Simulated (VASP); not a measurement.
# BaFeO3 (Pm-3m) in VASP: notebook, part 2 of 2

VASP 6.6.1.

**3. Single point, PBEsol+D3(BJ), collinear spin, ferromagnetic start**

This run uses another cell than the first one, of 11.50 Å³/atom.

Input file INCAR:

```
SYSTEM = BaFeO3
  ALGO = Normal
  EDIFF = 1E-6
  ENCUT = 600
  GGA = PS
  GGA_COMPAT = .False.
  ISIF = 2
  ISMEAR = 0
  ISPIN = 2
  IVDW = 12
  LASPH = .True.
  LCHARG = .False.
  LMAXMIX = 4
  LORBIT = 11
  LREAL = .False.
  LWAVE = .False.
  MAGMOM = 0 3.15 0.16 0.16 0.16
  NBANDS = 30
  NELM = 200
  PREC = Accurate
  SIGMA = 0.1
```

Input file KPOINTS:

```
k-points
0
Gamma
  6 6 6
  0 0 0
```

Input file POSCAR:

```
BaFeO3
1.0
    3.8602713452      0.0000000000      0.0000000000
    0.0000000000      3.8602713452      0.0000000000
    0.0000000000      0.0000000000      3.8602713452
Ba Fe O
1 1 3
Direct
    0.0000000000      0.0000000000      0.0000000000
    0.5000000000      0.5000000000      0.5000000000
    0.5000000000      0.5000000000      0.0000000000
    0.0000000000      0.5000000000      0.5000000000
    0.5000000000      0.0000000000      0.5000000000
```

Potentials or basis: VASP PAW PBE potentials, release 64 (Ba_sv, Fe, O).

Command:

```
> cat potpaw_PBE.64/Ba_sv/POTCAR potpaw_PBE.64/Fe/POTCAR potpaw_PBE.64/O/POTCAR > POTCAR
> mpirun -np 1 vasp_std > vasp.out
```

Run time: 2.2 min. Hardware: 1 thread of Intel Xeon 8259CL, shared host; peak memory 0.26 GiB.

The run converged. Its results:

```yaml
Free_energy: -37.4986 eV
Pressure: 2.4 GPa
Net_moment: 3.38 μB per cell
Site_moments: Ba +0.03; Fe +2.70; O +0.16 μB
Valence_electrons_inside_the_program's_atomic_spheres: Ba 8.06; Fe 7.14; O 4.97
Dispersion_energy_per_atom: -0.220 eV
```

Levels at points of the mesh, in eV from the Fermi level:
Spin up:
```csv
k point,band 16,band 17,band 18,band 19,band 20,band 21,band 22,band 23,band 24,band 25
"(0.00, 0.00, 0.00)",-2.13,-2.13,-2.13,-0.95,-0.95,-0.95,4.53,4.53,7.27,7.95
"(0.50, 0.00, 0.00)",-2.15,-1.86,-1.86,-0.80,-0.80,0.44,6.79,7.57,8.21,9.85
"(0.50, 0.50, 0.00)",-1.44,-1.28,-1.28,-1.03,-1.02,2.61,7.87,8.05,9.92,9.92
"(0.50, 0.50, 0.50)",-0.93,-0.50,-0.50,-0.50,2.62,2.62,6.51,6.51,6.51,10.60
```
Spin down:
```
           k point  band 12  band 13  band 14  band 15  band 16  band 17  band 18  band 19  band 20  band 21
(0.00, 0.00, 0.00)    -1.74    -1.74    -0.73    -0.73    -0.73    -0.63    -0.63    -0.63     0.41     0.41
(0.50, 0.00, 0.00)    -2.70    -2.70    -2.65    -1.58    -1.58    -0.66     0.42     1.01     1.01     2.36
(0.50, 0.50, 0.00)    -3.72    -3.55    -1.30    -1.30    -0.60     0.88     0.88     1.03     1.23     4.24
(0.50, 0.50, 0.50)    -3.02    -3.02    -0.50    -0.50    -0.50     1.47     1.47     1.47     4.24     4.24
```

Caveat: the PAW data sets were made with another functional, which shifts forces and pressure a little; spin-orbit coupling is left out, which moves the levels of the heavy elements; a cell with one magnetic atom can't hold antiferromagnetic order, which such compounds often take; semilocal functionals often make such compounds metallic where correlation or magnetic order opens a gap, which also shifts bond lengths.

**4. Relaxation of cell and atoms, PBEsol+D3(BJ), collinear spin, ferromagnetic start**

Input file INCAR:

```
ALGO     = Normal         # electronic algorithm
EDIFF    = 1E-7           # SCF threshold, eV
EDIFFG   = -0.05          # ionic threshold
ENCUT    = 600            # plane-wave cutoff, eV
GGA      = PS             # functional
GGA_COMPAT= F            
IBRION   = 2              # ionic algorithm
ISIF     = 3              # what is computed and relaxed
ISMEAR   = 0              # smearing method
ISPIN    = 2              # spin polarisation
IVDW     = 12             # dispersion correction
LASPH    = T              # aspherical terms in the spheres
LCHARG   = F              # write CHGCAR
LMAXMIX  = 4              # l up to which the mixer works
LORBIT   = 11             # projections on sites
LREAL    = F              # projectors in reciprocal space
LWAVE    = F              # write WAVECAR
MAGMOM   = 0 3.15 0.16 0.16 0.16 # initial moments
NELM     = 200            # most SCF steps
NELMIN   = 4            
NSW      = 100            # ionic steps
PREC     = Accurate       # precision mode
SIGMA    = 0.1            # smearing width, eV
```

Input file KPOINTS:

```
k-points
0
Gamma
  6 6 6
```

Changes to POSCAR since step 3:

```diff
@@ -2,5 +2,5 @@
 1.0
-    3.8602713452      0.0000000000      0.0000000000
-    0.0000000000      3.8602713452      0.0000000000
-    0.0000000000      0.0000000000      3.8602713452
+    4.0200000000      0.0000000000      0.0000000000
+    0.0000000000      4.0200000000      0.0000000000
+    0.0000000000      0.0000000000      4.0200000000
 Ba Fe O
```

Command:

```
> cat potpaw_PBE.64/Ba_sv/POTCAR potpaw_PBE.64/Fe/POTCAR potpaw_PBE.64/O/POTCAR > POTCAR
> mpirun -np 1 vasp_std > vasp.out
```

It took 5.8 min on 1 thread of Intel Xeon 8259CL, shared host; peak memory 0.26 GiB.

The run converged. Its results:

* Free energy: -37.5208 eV
* Relaxed volume: 11.71 Å³/atom
* Relaxed cell: a = 3.883 Å, b = 3.883 Å, c = 3.883 Å, α = 90.00°, β = 90.00°, γ = 90.00°
* Space group after relaxing (to 0.1 Å): Pm-3m (No. 221)
* Energy gained by relaxing: 56.3 meV/atom
* Ionic steps: 3
* Pressure after relaxing: -0.4 GPa
* Net moment: 3.47 μB per cell
* Site moments: Ba +0.03; Fe +2.77; O +0.17 μB
* Valence electrons inside the program's atomic spheres: Ba 8.04; Fe 7.09; O 4.96
* Dispersion energy per atom: -0.216 eV

Step by step:
| step | energy change (eV) | largest force (eV/Å) | pressure (GPa) | volume (Å³) |
| --- | --- | --- | --- | --- |
| 1 | 0.0000 | 0.0000 | -13.14 | 64.96 |
| 2 | -0.2026 | 0.0000 | 9.01 | 55.45 |
| 3 | -0.2814 | 0.0000 | -0.40 | 58.54 |

Final structure:
```cif
data_structure
_symmetry_space_group_name_H-M 'P 1'
_symmetry_Int_Tables_number 1
_cell_length_a 3.8828
_cell_length_b 3.8828
_cell_length_c 3.8828
_cell_angle_alpha 90.000
_cell_angle_beta 90.000
_cell_angle_gamma 90.000
_cell_volume 58.54
loop_
_atom_site_label
_atom_site_type_symbol
_atom_site_fract_x
_atom_site_fract_y
_atom_site_fract_z
_atom_site_occupancy
Ba1 Ba 0.00000 0.00000 0.00000 1
Fe1 Fe 0.50000 0.50000 0.50000 1
O1 O 0.50000 0.50000 0.00000 1
O2 O 0.00000 0.50000 0.50000 1
O3 O 0.50000 0.00000 0.50000 1
```

Levels at points of the mesh, in eV from the Fermi level:
Spin up:
```
           k point  band 18  band 19  band 20  band 21  band 22  band 23
(0.00, 0.00, 0.00)    -2.07    -0.94    -0.94    -0.94     4.54     4.54
(0.50, 0.00, 0.00)    -1.81    -0.83    -0.83     0.34     6.75     7.50
(0.50, 0.50, 0.00)    -1.30    -1.11    -1.00     2.49     7.79     7.99
(0.50, 0.50, 0.50)    -0.56    -0.56     2.50     2.50     6.45     6.45
```
Spin down:
```csv
k point,band 13,band 14,band 15,band 16,band 17,band 18,band 19,band 20
"(0.00, 0.00, 0.00)",-1.66,-0.68,-0.68,-0.68,-0.61,-0.61,-0.61,0.41
"(0.50, 0.00, 0.00)",-2.63,-2.59,-1.52,-1.52,-0.62,0.42,1.01,1.01
"(0.50, 0.50, 0.00)",-3.48,-1.28,-1.28,-0.56,0.88,0.88,1.03,1.20
"(0.50, 0.50, 0.50)",-2.99,-0.45,-0.45,-0.45,1.45,1.45,1.45,4.16
```

Caveat: the PAW data sets were made with another functional, which shifts forces and pressure a little; spin-orbit coupling is left out, which moves the levels of the heavy elements; a cell with one magnetic atom can't hold antiferromagnetic order, which such compounds often take; semilocal functionals often make such compounds metallic where correlation or magnetic order opens a gap, which also shifts bond lengths. With open d or f shells a metallic result of PBEsol can be an artefact of self-interaction; +U or a hybrid may open a gap.

**5. Single point, PBEsol+D3(BJ), collinear spin, ferromagnetic start**

This run uses another cell than the first one, of 11.51 Å³/atom.

Input file INCAR:

```
PREC = Accurate
ENCUT = 600
EDIFF = 1E-6
ISMEAR = 0
SIGMA = 0.1
LREAL = False
LASPH = True
NELM = 200
ALGO = Normal
ISIF = 2
LWAVE = False
LCHARG = False
ISPIN = 2
MAGMOM = 0 2.84 0.18 0.18 0.18
LORBIT = 11
LMAXMIX = 4
GGA = PS
IVDW = 12
NBANDS = 30
GGA_COMPAT = False
```

Input file KPOINTS:

```
regular mesh
0
Gamma
  10 10 10
```

Changes to POSCAR since step 4:

```diff
@@ -2,5 +2,5 @@
 1.0
-    4.0200000000      0.0000000000      0.0000000000
-    0.0000000000      4.0200000000      0.0000000000
-    0.0000000000      0.0000000000      4.0200000000
+    3.8610357692      0.0000000000      0.0000000000
+    0.0000000000      3.8610357692      0.0000000000
+    0.0000000000      0.0000000000      3.8610357692
 Ba Fe O
```

Command:

```
> cat potpaw_PBE.64/Ba_sv/POTCAR potpaw_PBE.64/Fe/POTCAR potpaw_PBE.64/O/POTCAR > POTCAR
> mpirun -np 1 vasp_std > vasp.out
```

Wall time 5.5 min (1 thread of Intel Xeon 8259CL, shared host); peak memory 0.34 GiB.

Results (log left out):

* Free energy: -37.5548 eV
* Pressure: 2.6 GPa
* Net moment: 3.47 μB per cell
* Site moments: Ba +0.03; Fe +2.77; O +0.16 μB
* Valence electrons inside the program's atomic spheres: Ba 8.06; Fe 7.14; O 4.97
* Dispersion energy per atom: -0.220 eV

Levels at points of the mesh, in eV from the Fermi level:
Spin up:
| k point | band 18 | band 19 | band 20 | band 21 | band 22 | band 23 |
| --- | --- | --- | --- | --- | --- | --- |
| (0.00, 0.00, 0.00) | -2.09 | -0.91 | -0.91 | -0.91 | 4.58 | 4.58 |
| (0.50, 0.00, 0.00) | -1.81 | -0.77 | -0.77 | 0.46 | 6.84 | 7.62 |
| (0.50, 0.50, 0.00) | -1.25 | -1.01 | -0.99 | 2.63 | 7.91 | 8.10 |
| (0.50, 0.50, 0.50) | -0.47 | -0.47 | 2.64 | 2.64 | 6.55 | 6.55 |
Spin down:
| k point | band 13 | band 14 | band 15 | band 16 | band 17 | band 18 | band 19 | band 20 |
| --- | --- | --- | --- | --- | --- | --- | --- | --- |
| (0.00, 0.00, 0.00) | -1.68 | -0.66 | -0.66 | -0.66 | -0.58 | -0.58 | -0.58 | 0.49 |
| (0.50, 0.00, 0.00) | -2.64 | -2.59 | -1.53 | -1.53 | -0.58 | 0.50 | 1.08 | 1.08 |
| (0.50, 0.50, 0.00) | -3.50 | -1.25 | -1.25 | -0.55 | 0.95 | 0.95 | 1.10 | 1.30 |
| (0.50, 0.50, 0.50) | -2.96 | -0.44 | -0.44 | -0.44 | 1.54 | 1.54 | 1.54 | 4.31 |

Caveat: the PAW data sets were made with another functional, which shifts forces and pressure a little; spin-orbit coupling is left out, which moves the levels of the heavy elements; a cell with one magnetic atom can't hold antiferromagnetic order, which such compounds often take; semilocal functionals often make such compounds metallic where correlation or magnetic order opens a gap, which also shifts bond lengths. With open d or f shells a metallic result of PBEsol can be an artefact of self-interaction; +U or a hybrid may open a gap.

**6. The runs side by side**

| task | cell | k mesh | gap on the mesh (eV) | pressure (GPa) | moment (μB) |
| --- | --- | --- | --- | --- | --- |
| single point | a = 4.020 Å, 5 atoms | 4 × 4 × 4 | none | -14.2 | 3.56 |
| single point | a = 3.860 Å, 5 atoms | 6 × 6 × 6 | none | 2.4 | 3.38 |
| relaxation of cell and atoms | relaxed from a = 4.020 Å, 5 atoms | 6 × 6 × 6 | none | -0.4 | 3.47 |
| single point | a = 3.861 Å, 5 atoms | 10 × 10 × 10 | none | 2.6 | 3.47 |

Alike in all rows: level PBEsol+D3(BJ); potentials or basis VASP PAW PBE potentials, release 64 (Ba_sv, Fe, O); spin collinear, ferromagnetic start; cutoff (eV) 600; smearing gaussian 0.1 eV.

Caveats: some runs use coarse meshes; the PAW data sets were made with another functional, which shifts forces and pressure a little; spin-orbit coupling is left out, which moves the levels of the heavy elements; a cell with one magnetic atom can't hold antiferromagnetic order, which such compounds often take; semilocal functionals often make such compounds metallic where correlation or magnetic order opens a gap, which also shifts bond lengths.

Total energies depend on the potentials used, so only differences within one code and one set of settings carry meaning.
